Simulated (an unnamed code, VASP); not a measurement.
**Cross-check of GaP between VASP and the unnamed code**

Aim: how closely do two programs agree when they are given the same cell, functional and k mesh? The cell is taken from a series of runs on this material, whose earlier steps may have relaxed, scaled, displaced or heated it; both programs get it as it stands.

Program: the unnamed code. Level of theory: plane waves, with VASP 6.6.1 beside it; PBE. Results are calculated unless marked as measured.

## Step 1: Starting point

It takes space group I-4m2 (No. 119, tetragonal). Conventional cell: a = 3.777 Å, b = 3.777 Å, c = 5.644 Å, α = 90.00°, β = 90.00°, γ = 90.00°. P has 4 Ga at 2.36 Å nearest. Ga has 4 P at 2.36 Å nearest. Farther neighbours are not listed.

## Step 2: unnamed code: zone-centre phonons, PBE

The unnamed code runs on its PAW soft_1 files.

Second derivatives magnify differences that forces hide, and they need a tight electronic threshold.

Input file input.yaml:

```yaml
crystal:
  lattice:
    - [0.0, 2.6706621338, 2.8218579705]
    - [2.6706621338, 0.0, 2.8218579705]
    - [2.6706621338, 2.6706621338, 0.0]
  atoms:
    - { symbol: P, position: [0.75, 0.75, 0.75] }
    - { symbol: Ga, position: [0.0, 0.0, 0.0] }
kpoints:
  mp_grid: { grid: [12, 12, 12] }
hamiltonian:
  xc: pbe
  pseudopotentials: { kind: paw, paw: { folder: soft_1 } }
scf:
  occupations: { method: fixed }
output:
  eigenvalues: true
phonons:
  method: dfpt
  dielectric: true
  rigid_motions: translations
```

Started as:

```bash
$ dft run input.yaml --threads 4 --pin off --max-ram 10240MiB --backend cpu --events-out ev --progress --plain --runs-dir out
```

Numbers of over 12 decimals in the logs are rounded to 6 here.

Log:

```text
Engine: dft, aarch64-unknown-linux-gnu
Pseudopotentials: kind: paw
Pseudopotential: P, paw, valence charge 5, recommended cutoff 420 eV (normal), soft_1/P.paw
Pseudopotential: Ga, paw, valence charge 13, recommended cutoff 420 eV (normal), soft_1/Ga.paw
Functional definition: PBE
  parameter kappa = 0.804
  parameter beta = 0.066725
  exchange = pbe_x(kappa = kappa, mu = beta*pi^2/3)
  correlation = pbe_c(beta = beta)
Crystal: 2 atoms, lattice volume = 40.253 Å³
Basis set: ecut = 420 eV, 781 PW (Γ), exchange–correlation on 54×54×54 points (8 copies of the dense FFT grid, shifted against one another)
Bands: 13, of which v1, the nominal top of the filled ones, is band 9 counted from 1 (8 counted from 0)
Symmetry: 8 space group operations
k-points: 868 of 1728 (irreducible under 1 space group operation, time reversal used)
Non-local potential: P, projectors of the file, l = 0: 2, l = 1: 2, l = 2: 1
Non-local potential: Ga, projectors of the file, l = 0: 2, l = 1: 2, l = 2: 3, l = 3: 1
PAW form: soft (Blöchl's): semilocal exchange-correlation on the pseudo side does not see the compensation charge
PAW one-centre angular grid: P, 110 points (default); XC on 64 Gauss nodes
PAW one-centre angular grid: Ga, 590 points (default); XC on 64 Gauss nodes
Initial density: superposition of atomic densities (chi_scale 0.1, normalization cell, long waves kept (reshape's long-wave potential 0.00 eV rms))
Initial wavefunctions: pseudopotential atomic-orbital guess
Functional: x = pbe(κ = 0.804, μ = 0.219515), c = pbe(β = 0.066725)
SCF iter   1: F=—  HF=-4539.681133 eV  |F-HF|=—  |Δ(HF+E_count)|=         —  Δρ=4.66e-2  dr2=7.05e-1  ethr=3.10e-3  ⟨swp⟩=5.0  Hψ=60764  notcnv=0  defer=1716
preconditioner: auto → none  [insulator: Δε(μ)=1.685 eV  Ē_g=15.354 eV  n_scr=14 (ndim 8)  ℏωp=24.8 eV  f_vac=0.000  ε∞_Penn≈3.6]
SCF iter   2: F=—  HF=-4539.538226 eV  |F-HF|=—  |Δ(HF+E_count)|=   1.43e-1  Δρ=2.17e-2  dr2=1.02e-1  ethr=3.10e-3  ⟨swp⟩=2.1  Hψ=21064  notcnv=0  defer=1619
SCF iter   3: F=—  HF=-4539.534881 eV  |F-HF|=—  |Δ(HF+E_count)|=   3.34e-3  Δρ=5.65e-3  dr2=1.21e-2  ethr=5.66e-4  ⟨swp⟩=3.0  Hψ=20841  notcnv=0  defer=1727
SCF iter   4: F=—  HF=-4539.531799 eV  |F-HF|=—  |Δ(HF+E_count)|=   3.08e-3  Δρ=2.24e-3  dr2=8.22e-4  ethr=6.71e-5  ⟨swp⟩=2.3  Hψ=21177  notcnv=0  defer=1735
SCF iter   5: F=—  HF=-4539.531385 eV  |F-HF|=—  |Δ(HF+E_count)|=   4.14e-4  Δρ=4.57e-4  dr2=3.40e-5  ethr=4.57e-6  ⟨swp⟩=2.0  Hψ=20836  notcnv=0  defer=1735
SCF iter   6: F=—  HF=-4539.531403 eV  |F-HF|=—  |Δ(HF+E_count)|=   1.83e-5  Δρ=3.98e-5  dr2=2.79e-7  ethr=1.89e-7  ⟨swp⟩=2.5  Hψ=17301  notcnv=0  defer=1221
SCF iter   7: F=—  HF=-4539.531403 eV  |F-HF|=—  |Δ(HF+E_count)|=   9.28e-8  Δρ=5.24e-6  dr2=8.62e-9  ethr=1.55e-9  ⟨swp⟩=2.0  Hψ=19087  notcnv=0  defer=483
SCF iter   8: F=-4539.531403 eV  HF=-4539.531403 eV  |F-HF|=2.91e-11  |Δ(HF+E_count)|=   1.88e-8  Δρ=2.71e-7  dr2=2.27e-11  ethr=1.00e-12  ⟨swp⟩=8.1  Hψ=90220  notcnv=0
SCF 1 converged in 8 iterations: F = -4539.531403 eV  dr2 = 2.27e-11
  greatest PAW one-centre occupation: 0.994 electrons in one spin orbital (limit 2), on the Ga atom at site 1 (counted from 0), in its partial waves of l = 2
NSCF: frozen V_eff on 3 k-points
DFPT response loops at Γ: preconditioner auto → none (the input reference at scf.mixing.eps_inf says where Resta's filter doesn't serve); β = 0.50; Broyden in place of MSR1
── the response to a field inside a basis, on 12×12×12 k-points: an SCF that follows is theirs, and a resumed run solves both again ──
Bands: 10, of which v1, the nominal top of the filled ones, is band 9 counted from 1 (8 counted from 0)
k-points: 468 of 1728 (irreducible under 2 space group operations, time reversal used)
Initial density: handed on by an earlier stage of this run
Initial wavefunctions: pseudopotential atomic-orbital guess (no wavefunctions were taken with the density)
Eigensolver: Dense (468 Hₖ)
SCF iter   1: F=—  HF=-4539.530942 eV  |F-HF|=—  |Δ(HF+E_count)|=         —  Δρ=2.10e-4  dr2=6.83e-6  ethr=1.00e-1
preconditioner: auto → none  [insulator: Δε(μ)=1.416 eV  Ē_g=13.175 eV  n_scr=14 (ndim 8)  ℏωp=24.8 eV  f_vac=0.007  ε∞_Penn≈4.6]
SCF iter   2: F=—  HF=-4539.530941 eV  |F-HF|=—  |Δ(HF+E_count)|=   8.67e-7  Δρ=1.63e-4  dr2=4.32e-6  ethr=3.79e-8
SCF iter   3: F=—  HF=-4539.530942 eV  |F-HF|=—  |Δ(HF+E_count)|=   1.23e-6  Δρ=4.04e-5  dr2=6.63e-7  ethr=2.40e-8
SCF iter   4: F=-4539.530941 eV  HF=-4539.530941 eV  |F-HF|=6.18e-9  |Δ(HF+E_count)|=   8.23e-7  Δρ=6.07e-6  dr2=1.06e-8  ethr=3.68e-9
SCF 1 converged in 4 iterations: F = -4539.530941 eV  dr2 = 1.06e-8
DFPT response loops at Γ: mixed as the last ones told, above
WARN: field response: ε∞ stands inside a basis, on 12×12×12 points; the force constants stand on the 12×12×12 k-mesh, whose period is 12.59 times the interband length at k = (0.0000, 0.0000, 0.0000), direct gap 1.737 eV, under 14: take them and everything formed from them as unconverged, and compare with a denser kpoints.mp_grid
SCF converged after 8 iterations
Free energy (F): -4539.531403 eV
Harris-Foulkes:  -4539.531403 eV  (|F-HF|=2.91e-11)
Internal energy: -4539.531403 eV  (E = F + TS)
E sigma→0 (E₀):  -4539.531403 eV
Fermi energy:    7.256052 eV
--- Per-component energies (eV) ---
  E_band       = -57.378721
  E_kinetic    = 180.997209
  E_local      = -1671.218706  (includes V_loc(G=0)·N_el)
  E_nonlocal   = -60.079434
  E_hartree    = 1012.951296
  E_xc         = -136.445229
  E_vxc        = -117.298755  (∫ρ·V_xc dr)
  E_paw        = -2550.221212  (= ΣΔE_a)
  E_vpaw       = -415.681403  (= ΣTr[D̂ρ^β])
  E_aug_tail   = -0.000216  (compensation charges beyond the density's cutoff)
  E_ewald      = -1315.515112
  E_smearing   = -0.000000  (= −TS)
  E_closure    = -0.000000  (closes the sum)
  Σ components = -4539.531403   (vs F -4539.531403, Δ=0.00e0)
--- Band table (eV; the first three rows and the last of 868) ---
  k-point 0: bands = [... 5 lower, -5.3844, 6.9158, 7.2561, 7.2561, 8.9928, 11.0097, 11.0097, 11.1280]
  k-point 1: bands = [... 5 lower, -5.2930, 6.2178, 6.9332, 7.1566, 9.4820, 11.1257, 11.1831, 11.3714]
  k-point 2: bands = [... 5 lower, -5.0251, 4.7492, 6.6252, 6.9220, 9.5629, 11.5495, 11.5891, 12.2384]
  k-point 867: bands = [... 5 lower, -3.2976, 0.4868, 5.7844, 6.2584, 8.7657, 11.7348, 12.0763, 15.4630]
--- Phonons (Γ-DFPT): 4 representative perturbations + reference, on 868 of 1728 k-points (Σ response iterations 12) ---
  k mesh reduced under 1 symmetry operation, with k and −k counted as one. Each operation leaves every solved perturbation unchanged. A smaller set is not considered because the run solves the response to a homogeneous field
  ASR residual: 1.394e-4 → 0.000e0 eV/Å²; symmetrization residual: 2.546e-6 eV/Å²
  ASR residual per site (eV/Å²): 1.39e-4 1.14e-4
  Γ frequencies (cm⁻¹): 0.00 0.00 0.00 357.64 357.64 360.89
  ε∞ (high-frequency dielectric tensor):
       10.246272    -0.000000    -0.000000
       -0.000000    10.246272    -0.000000
       -0.000000    -0.000000    10.792273
  ε⁰ (static dielectric tensor: ions relaxed, cell fixed):
       12.151633    -0.000000    -0.000000
       -0.000000    12.151633     0.000000
       -0.000000     0.000000    13.129584
  ε⁰ − ε∞ (ionic part):
        1.905361    -0.000000     0.000000
       -0.000000     1.905361     0.000000
        0.000000     0.000000     2.337312
  softest optical mode at Γ: 357.64 cm⁻¹; the repairs (sum rule, projections) moved no ω² at Γ by more than (1.17 cm⁻¹)²
  Born effective charges Z* (e; rows j = field, columns β = displacement):
    site 0:
        -2.06780    0.00000    0.00000
         0.00000   -2.06780    0.00000
        -0.00000    0.00000   -2.31098
    site 1:
         2.06780   -0.00000   -0.00000
        -0.00000    2.06780   -0.00000
         0.00000   -0.00000    2.31098
  Z* charge neutrality: 2.051e-3 e pre-enforcement
  solved inside a basis spanned on kpoints, on 12×12×12 k-points, its susceptibility summed on 16×16×16: ε∞ is read to err by 3.1e-2, Z* by 1.5e-2 e (field_mesh: kpoints solves on kpoints); Z* is corrected for what the basis lacks
  optical modes at Γ without the LO–TO term, one row a degenerate level:
      ω (cm⁻¹)  modes    IR ((D/Å)²/amu)
        357.64      2             9.1993
        360.89      1             5.7451
  optical modes at Γ + LO–TO along q̂ = [1.0000, 0.0000, 0.0000]:
      ω (cm⁻¹)  modes    IR ((D/Å)²/amu)
        357.64      1             4.5996
        360.89      1             5.7451
        389.48      1             4.5996
  optical modes at Γ + LO–TO along q̂ = [0.0000, 1.0000, 0.0000]:
      ω (cm⁻¹)  modes    IR ((D/Å)²/amu)
        357.64      1             4.5996
        360.89      1             5.7451
        389.48      1             4.5996
  optical modes at Γ + LO–TO along q̂ = [0.0000, 0.0000, 1.0000]:
      ω (cm⁻¹)  modes    IR ((D/Å)²/amu)
        357.64      2             9.1993
        398.05      1             5.7451
```

The job ended after 2 min (4 threads of Arm Neoverse V1, shared host; peak memory 1.8 GiB).

(Part 1 of 2 ends here.)

[Lines on the potential files, build, host, timing and source positions are cut from VASP's logs without a mark.]

[Logs are printed without paths, hosts, clocks, repeated set-up lines and the standing remarks that a program may print on its own settings, such as how far it seeks lower states.]

[Hosts, paths, dates, database ids (printed as entryN), source tags and the programs' standing remarks are cut or masked in the printed files.]

[VASP runs that did not converge can be left out without a line of their own.]
